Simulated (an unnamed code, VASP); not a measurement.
# VN in two plane-wave programs, part 2 of 2

One calculation is typed for both programs; each brings its own data sets and cutoff. How far apart do they land? The cell is taken from a series of VASP runs on this material, whose earlier steps may have relaxed, scaled or displaced it; both programs get it as it stands.

VASP 6.6.1 and the unnamed code.

So far: The structure; VASP: electric field gradients, LDA, DFT+U.

### 3. The unnamed code: electric field gradients, LDA, DFT+U

Level of this step: the unnamed code beside VASP: Kohn-Sham DFT, plane waves, LDA, DFT+U (unnamed code).

The unnamed code runs on its default PAW (the set named soft_2) files.

The same cell, functional (in two slightly different forms), mesh and smearing now go to the unnamed code, which takes its cutoff from its data sets.

The input, input.yaml:

```yaml
crystal:
  lattice:
    - [2.7175463694, 0.0, 0.0]
    - [-1.3587731848, 2.3534641919, 0.0]
    - [0.0, 0.0, 2.6241620836]
  atoms:
    - { symbol: V, position: [0.66666667, 0.33333333, 0.0] }
    - { symbol: "N", position: [0.33333333, 0.66666667, 0.5] }
hamiltonian:
  xc: lda
  pseudopotentials: { kind: paw }
  hubbard: { sites: [{ species: V, l: d, u_eff: 3.0 }] }
magnetization:
  spin_polarized: true
kpoints:
  mp_grid: { grid: [9, 9, 8] }
scf:
  occupations: { method: gaussian, width: 0.05 }
  n_extra_bands: 6
output:
  forces: true
  stress: true
  eigenvalues: true
  efg: {}
```

Started as:

```bash
> dft run input.yaml --threads 2 --pin off --max-ram 4608MiB --backend cpu --events-out ev --progress --plain --runs-dir out
```

Numbers of over 12 decimals in the logs are rounded to 6 here.

Output:

```text
V: projections on atomic orbitals take those of the free atom [Ne] 3s2 3p6 3d3 4s2, of charge +0.00 (hamiltonian.pseudopotentials.projection_atoms); the dataset's partial waves leave at most 5.8e-7 of an orbital's norm unspanned inside its sphere
N: projections on atomic orbitals take those of the free atom [He] 2s2 2p3, of charge +0.00 (hamiltonian.pseudopotentials.projection_atoms); the dataset's partial waves leave at most 9.3e-9 of an orbital's norm unspanned inside its sphere
scf.n_extra_bands = 6 over 9 filled bands (N_el = 18.0): the run solves 15 bands
Engine: dft, aarch64-unknown-linux-gnu
Pseudopotentials: kind: paw
Pseudopotential: V, paw, valence charge 13, recommended cutoff 420 eV (normal), V.paw
Pseudopotential: N, paw, valence charge 5, recommended cutoff 420 eV (normal), N.paw
Functional definition: SPW92
  exchange = slater_x
  correlation = pw_c
Crystal: 2 atoms, lattice volume = 16.783 Å³
Basis set: ecut = 420 eV, 327 PW (Γ)
Bands: 15, of which v1, the nominal top of the filled ones, is band 9 counted from 1 (8 counted from 0)
Symmetry: 12 space group operations
Space group: P-6m2 (ITA 187), of the structure as read, at distance tolerance 2.6e-5 Å
k-points: 60 of 648 (time reversal used)
Non-local potential: V, projectors of the file, l = 0: 3, l = 1: 2, l = 2: 3, l = 3: 1
Non-local potential: N, projectors of the file, l = 0: 2, l = 1: 2, l = 2: 1
PAW form: soft (Blöchl's): semilocal exchange-correlation on the pseudo side does not see the compensation charge
PAW frozen core: V, regenerated for the run's functional, and the local potential with it (the file was generated under x = pbe(κ = 0.804, μ = 0.219515), c = pbe(β = 0.066725))
PAW frozen core: N, regenerated for the run's functional, and the local potential with it (the file was generated under x = pbe(κ = 0.804, μ = 0.219515), c = pbe(β = 0.066725))
PAW one-centre angular grid: V, 590 points (default); XC on 64 Gauss nodes
PAW one-centre angular grid: N, 110 points (default); XC on 64 Gauss nodes
Initial density: superposition of atomic densities (chi_scale 0.1, normalization cell, long waves kept (reshape's long-wave potential 0.00 eV rms))
Initial wavefunctions: pseudopotential atomic-orbital guess
Functional: x = slater, c = lda
SCF iter   1: F=—  HF=-3233.832833 eV  |F-HF|=—  |Δ(HF+E_count)|=         —  Δρ=4.50e-2 (↑4.50e-2 ↓4.50e-2)  dr2=1.29e0  dr2_m=0.00e0  M=0.000 μB ∫|m|=0.000 μB  β_m=0.30  ethr=3.10e-3  ⟨swp⟩=4.5  Hψ=4045  notcnv=0
preconditioner: auto → none  [insulator: Δε(μ)=0.177 eV  Ē_g=12.703 eV  σ=0.050 eV  W_gap=0.88  n_scr=8 (ndim 8)  ℏωp=28.7 eV  f_vac=0.000  D(μ)=0.16/eV (n_scr^D=0)  ε∞_Penn≈6.1]
SCF iter   2: F=—  HF=-3232.244883 eV  |F-HF|=—  |Δ(HF+E_count)|=    1.59e0  Δρ=1.21e-1 (↑1.21e-1 ↓7.67e-2)  dr2=7.18e-1  dr2_m=1.39e0  M=1.504 μB ∫|m|=1.504 μB  ethr=3.10e-3  ⟨swp⟩=3.0  Hψ=2059  notcnv=0  defer=101
Mixer restart at iter 2: flushing history
SCF iter   3: F=—  HF=-3233.316578 eV  |F-HF|=—  |Δ(HF+E_count)|=         —  Δρ=8.46e-2 (↑6.16e-2 ↓8.46e-2)  dr2=4.14e-1  dr2_m=7.23e-1  M=0.292 μB ∫|m|=0.465 μB  β_m=0.30  ethr=3.10e-3  ⟨swp⟩=3.0  Hψ=4158  notcnv=0  defer=69
SCF iter   4: F=—  HF=-3233.483654 eV  |F-HF|=—  |Δ(HF+E_count)|=   1.67e-1  Δρ=6.54e-2 (↑6.54e-2 ↓5.20e-2)  dr2=1.12e-1  dr2_m=5.05e-1  M=0.171 μB ∫|m|=0.327 μB  β_m=0.47  ethr=2.30e-3  ⟨swp⟩=2.3  Hψ=3108  notcnv=0  defer=166
SCF iter   5: F=—  HF=-3233.664070 eV  |F-HF|=—  |Δ(HF+E_count)|=   1.80e-1  Δρ=4.87e-2 (↑3.11e-2 ↓4.87e-2)  dr2=1.89e-1  dr2_m=2.10e-1  M=0.081 μB ∫|m|=0.232 μB  β_m=0.64  ethr=6.21e-4  ⟨swp⟩=3.1  Hψ=3401  notcnv=0  defer=196
SCF iter   6: F=—  HF=-3233.739872 eV  |F-HF|=—  |Δ(HF+E_count)|=   7.58e-2  Δρ=8.32e-3 (↑8.32e-3 ↓4.85e-3)  dr2=7.48e-3  dr2_m=5.14e-3  M=0.008 μB ∫|m|=0.058 μB  β_m=0.66  ethr=6.21e-4  ⟨swp⟩=2.3  Hψ=2987  notcnv=0  defer=197
SCF iter   7: F=—  HF=-3233.741850 eV  |F-HF|=—  |Δ(HF+E_count)|=   1.98e-3  Δρ=2.98e-3 (↑2.98e-3 ↓2.45e-3)  dr2=4.50e-4  dr2_m=1.00e-3  M=0.011 μB ∫|m|=0.051 μB  β_m=0.72  ethr=4.16e-5  ⟨swp⟩=2.1  Hψ=2969  notcnv=0  defer=202
SCF iter   8: F=—  HF=-3233.742560 eV  |F-HF|=—  |Δ(HF+E_count)|=   7.09e-4  Δρ=1.80e-3 (↑1.80e-3 ↓1.75e-3)  dr2=1.15e-5  dr2_m=4.80e-4  M=0.007 μB ∫|m|=0.032 μB  β_m=0.84  ethr=2.50e-6  ⟨swp⟩=2.0  Hψ=2804  notcnv=0  defer=202
Mixer restart at iter 8: flushing history
SCF iter   9: F=—  HF=-3233.743139 eV  |F-HF|=—  |Δ(HF+E_count)|=         —  Δρ=7.26e-5 (↑7.26e-5 ↓7.26e-5)  dr2=2.54e-6  dr2_m=0.00e0  M=0.000 μB ∫|m|=0.000 μB  β_m=0.84  ethr=6.39e-8  ⟨swp⟩=4.9  Hψ=3304  notcnv=0  defer=32
SCF iter  10: F=—  HF=-3233.743141 eV  |F-HF|=—  |Δ(HF+E_count)|=   2.05e-6  Δρ=1.30e-4 (↑1.30e-4 ↓1.30e-4)  dr2=1.17e-5  dr2_m=0.00e0  M=0.000 μB ∫|m|=0.000 μB  β_m=0.60  ethr=1.41e-8  ⟨swp⟩=2.0  Hψ=1625  notcnv=0  defer=32  recentre
SCF iter  11: F=—  HF=-3233.743139 eV  |F-HF|=—  |Δ(HF+E_count)|=   1.90e-6  Δρ=5.20e-5 (↑5.20e-5 ↓5.20e-5)  dr2=1.81e-6  dr2_m=0.00e0  M=0.000 μB ∫|m|=0.000 μB  β_m=0.49  ethr=1.41e-8  ⟨swp⟩=2.0  Hψ=1100  notcnv=0  defer=32
SCF iter  12: F=-3233.743139 eV  HF=-3233.743139 eV  |F-HF|=2.24e-8  |Δ(HF+E_count)|=   2.42e-7  Δρ=7.42e-6 (↑7.42e-6 ↓7.42e-6)  dr2=9.48e-9  dr2_m=0.00e0  M=0.000 μB ∫|m|=0.000 μB  ethr=5.56e-10  ⟨swp⟩=5.5  Hψ=3598  notcnv=0
SCF 1 converged in 12 iterations: F = -3233.743139 eV  dr2 = 9.48e-9
  greatest PAW one-centre occupation: 1.000 electrons in one spin orbital (limit 2), on the V atom at site 0 (counted from 0), in its partial waves of l = 0
SCF converged after 12 iterations
Magnetization: 0.0000 μB (9.0000 up, 9.0000 down)
Absolute magnetization: 0.0000 μB (∫|ρ↑−ρ↓|)
Spin contamination: 0.0000 ħ² per cell (⟨S²⟩ above its minimum at these occupations)
Per-site moments (μB) at R_I (Å): [(0.0, 0.843685), (0.0, 0.843685)]
Free energy (F): -3233.743139 eV
Harris-Foulkes:  -3233.743139 eV  (|F-HF|=2.24e-8)
Internal energy: -3233.742935 eV  (E = F + TS)
E sigma→0 (E₀):  -3233.743037 eV
Entropy (-TS):   -0.000205 eV (-0.102 meV/atom)
Fermi energy:    18.056744 eV
--- Per-component energies (eV) ---
  E_band       = -95.214220
  E_kinetic    = 470.610479
  E_local      = -936.345912  (includes V_loc(G=0)·N_el)
  E_nonlocal   = 2.706203
  E_hartree    = 413.344139
  E_xc         = -191.001730
  E_vxc        = -243.771792  (∫ρ·V_xc dr)
  E_hubbard    = 3.429466  (on-site DFT+U / exact-exchange correction)
  E_vhub       = 1.218577  (the Hubbard potential's part of the band-sum identity)
  E_paw        = -1178.189906  (= ΣΔE_a)
  E_vpaw       = -216.321011  (= ΣTr[D̂ρ^β])
  E_aug_tail   = 0.000354  (compensation charges beyond the density's cutoff)
  E_ewald      = -1818.722222
  E_core_change = 0.426194  (= ΣΔE_core)
  E_smearing   = -0.000205  (= −TS)
  E_closure    = 0.000000  (closes the sum)
  Σ components = -3233.743139   (vs F -3233.743139, Δ=0.00e0)
--- Forces (eV/Å), atoms counted from 1 ---
  atom   1  V      0.00000000     0.00000000     0.00000000
  atom   2  N      0.00000000     0.00000000     0.00000000
  max |Σ_I F_I| component: 2.41e-16 eV/Å
--- Stress (GPa, compression-positive) ---
       -6.784383      -0.000000       0.000000
        0.000000      -6.784383       0.000000
        0.000000       0.000000      -9.362614
  P = ⅓ Tr σ = -7.6438 GPa (-76.438 kbar)
--- PAW observables at the nuclei: V_zz in 10²¹ V/m², potentials from the cell's mean, atoms counted from 1 ---
  atom   1  V  V_zz =    -0.873395   η = 0.0000   by run symmetry: allowed
            electrostatic potential = -2698.430894 V   contact ρ = 65594.852438 e/Å³   contact ρ_s (e/Å³): all electrons -0.000000, valence +0.000000
  atom   2  N  V_zz =    -0.159992   η = 0.0000   by run symmetry: allowed
            electrostatic potential = -523.738037 V   contact ρ = 1391.184102 e/Å³   contact ρ_s (e/Å³): all electrons +0.000000, valence +0.000000
--- Band table (eV; the first three rows and the last of 120) ---
  k-point 0 ↑: bands = [... 5 lower, 14.4700, 14.4700, 14.9477, 16.4695, 20.2327, 20.2327, 21.5569, 21.5569, ... 2 higher]
  k-point 1 ↑: bands = [... 5 lower, 13.9991, 14.6132, 14.6132, 17.0991, 19.5688, 19.5688, 21.8548, 21.8548, ... 2 higher]
  k-point 2 ↑: bands = [... 5 lower, 12.2162, 14.9789, 14.9789, 18.2944, 18.6020, 18.6020, 21.8668, 21.8668, ... 2 higher]
  k-point 59 ↓: bands = [... 5 lower, 10.8082, 11.8091, 14.5282, 17.7782, 20.4874, 21.3836, 22.3190, 24.0414, ... 2 higher]
Occupation matrices written to <dir>
```

Elapsed: 5.6 s, on 2 threads of Arm Neoverse N1, shared host; peak memory 0.34 GiB.

The run ends at a pressure of -7.64 GPa.

### 4. Comparison

Known differences besides the potentials themselves: U acts on the PAW sphere in VASP and on atomic orbitals in the unnamed code, so only states and trends compare; the two LDA forms differ slightly; the unnamed code adds the response of the frozen cores to the gradients, VASP leaves it out; the cutoff is 420 eV in the unnamed code and 520 eV in VASP; VASP's log shows a relativistic correction to its local exchange, the unnamed code's none. Total energies have different zeros and are not compared.

Compared:

| quantity | unnamed code | VASP | difference |
| --- | --- | --- | --- |
| pressure (GPa) | -7.64 | -0.06 | -7.58 |
| pressure without the unnamed code's Pulay correction (GPa) | -8.45 | -0.06 | -8.38 |
| Vzz at V1 (V/Å²) | -8.7 | -8.9 | +0.2 |
| Vzz at N2 (V/Å²) | -1.6 | -2.2 | +0.6 |

The unnamed code's pressure holds a Pulay correction of 0.80 GPa; VASP's holds none.

### 5. What came out

```json
{
  "difference in Vzz at N2 (electric field gradients, LDA, DFT+U)": "0.56 V/Å²",
  "difference in pressure (electric field gradients, LDA, DFT+U)": "-7.6 GPa"
}
```

In words: The difference in pressure is -7.6 GPa (electric field gradients, LDA, DFT+U). 2 further runs of this series are not shown here. How closely two codes agree says nothing of how well the functional describes the real material.

[Lines on the potential files, build, host, timing and source positions are cut from VASP's logs without a mark.]

[Logs are printed without paths, hosts, clocks, repeated set-up lines and the standing remarks that a program may print on its own settings, such as how far it seeks lower states.]

[Hosts, paths, dates, database ids (printed as entryN), source tags and the programs' standing remarks are cut or masked in the printed files.]
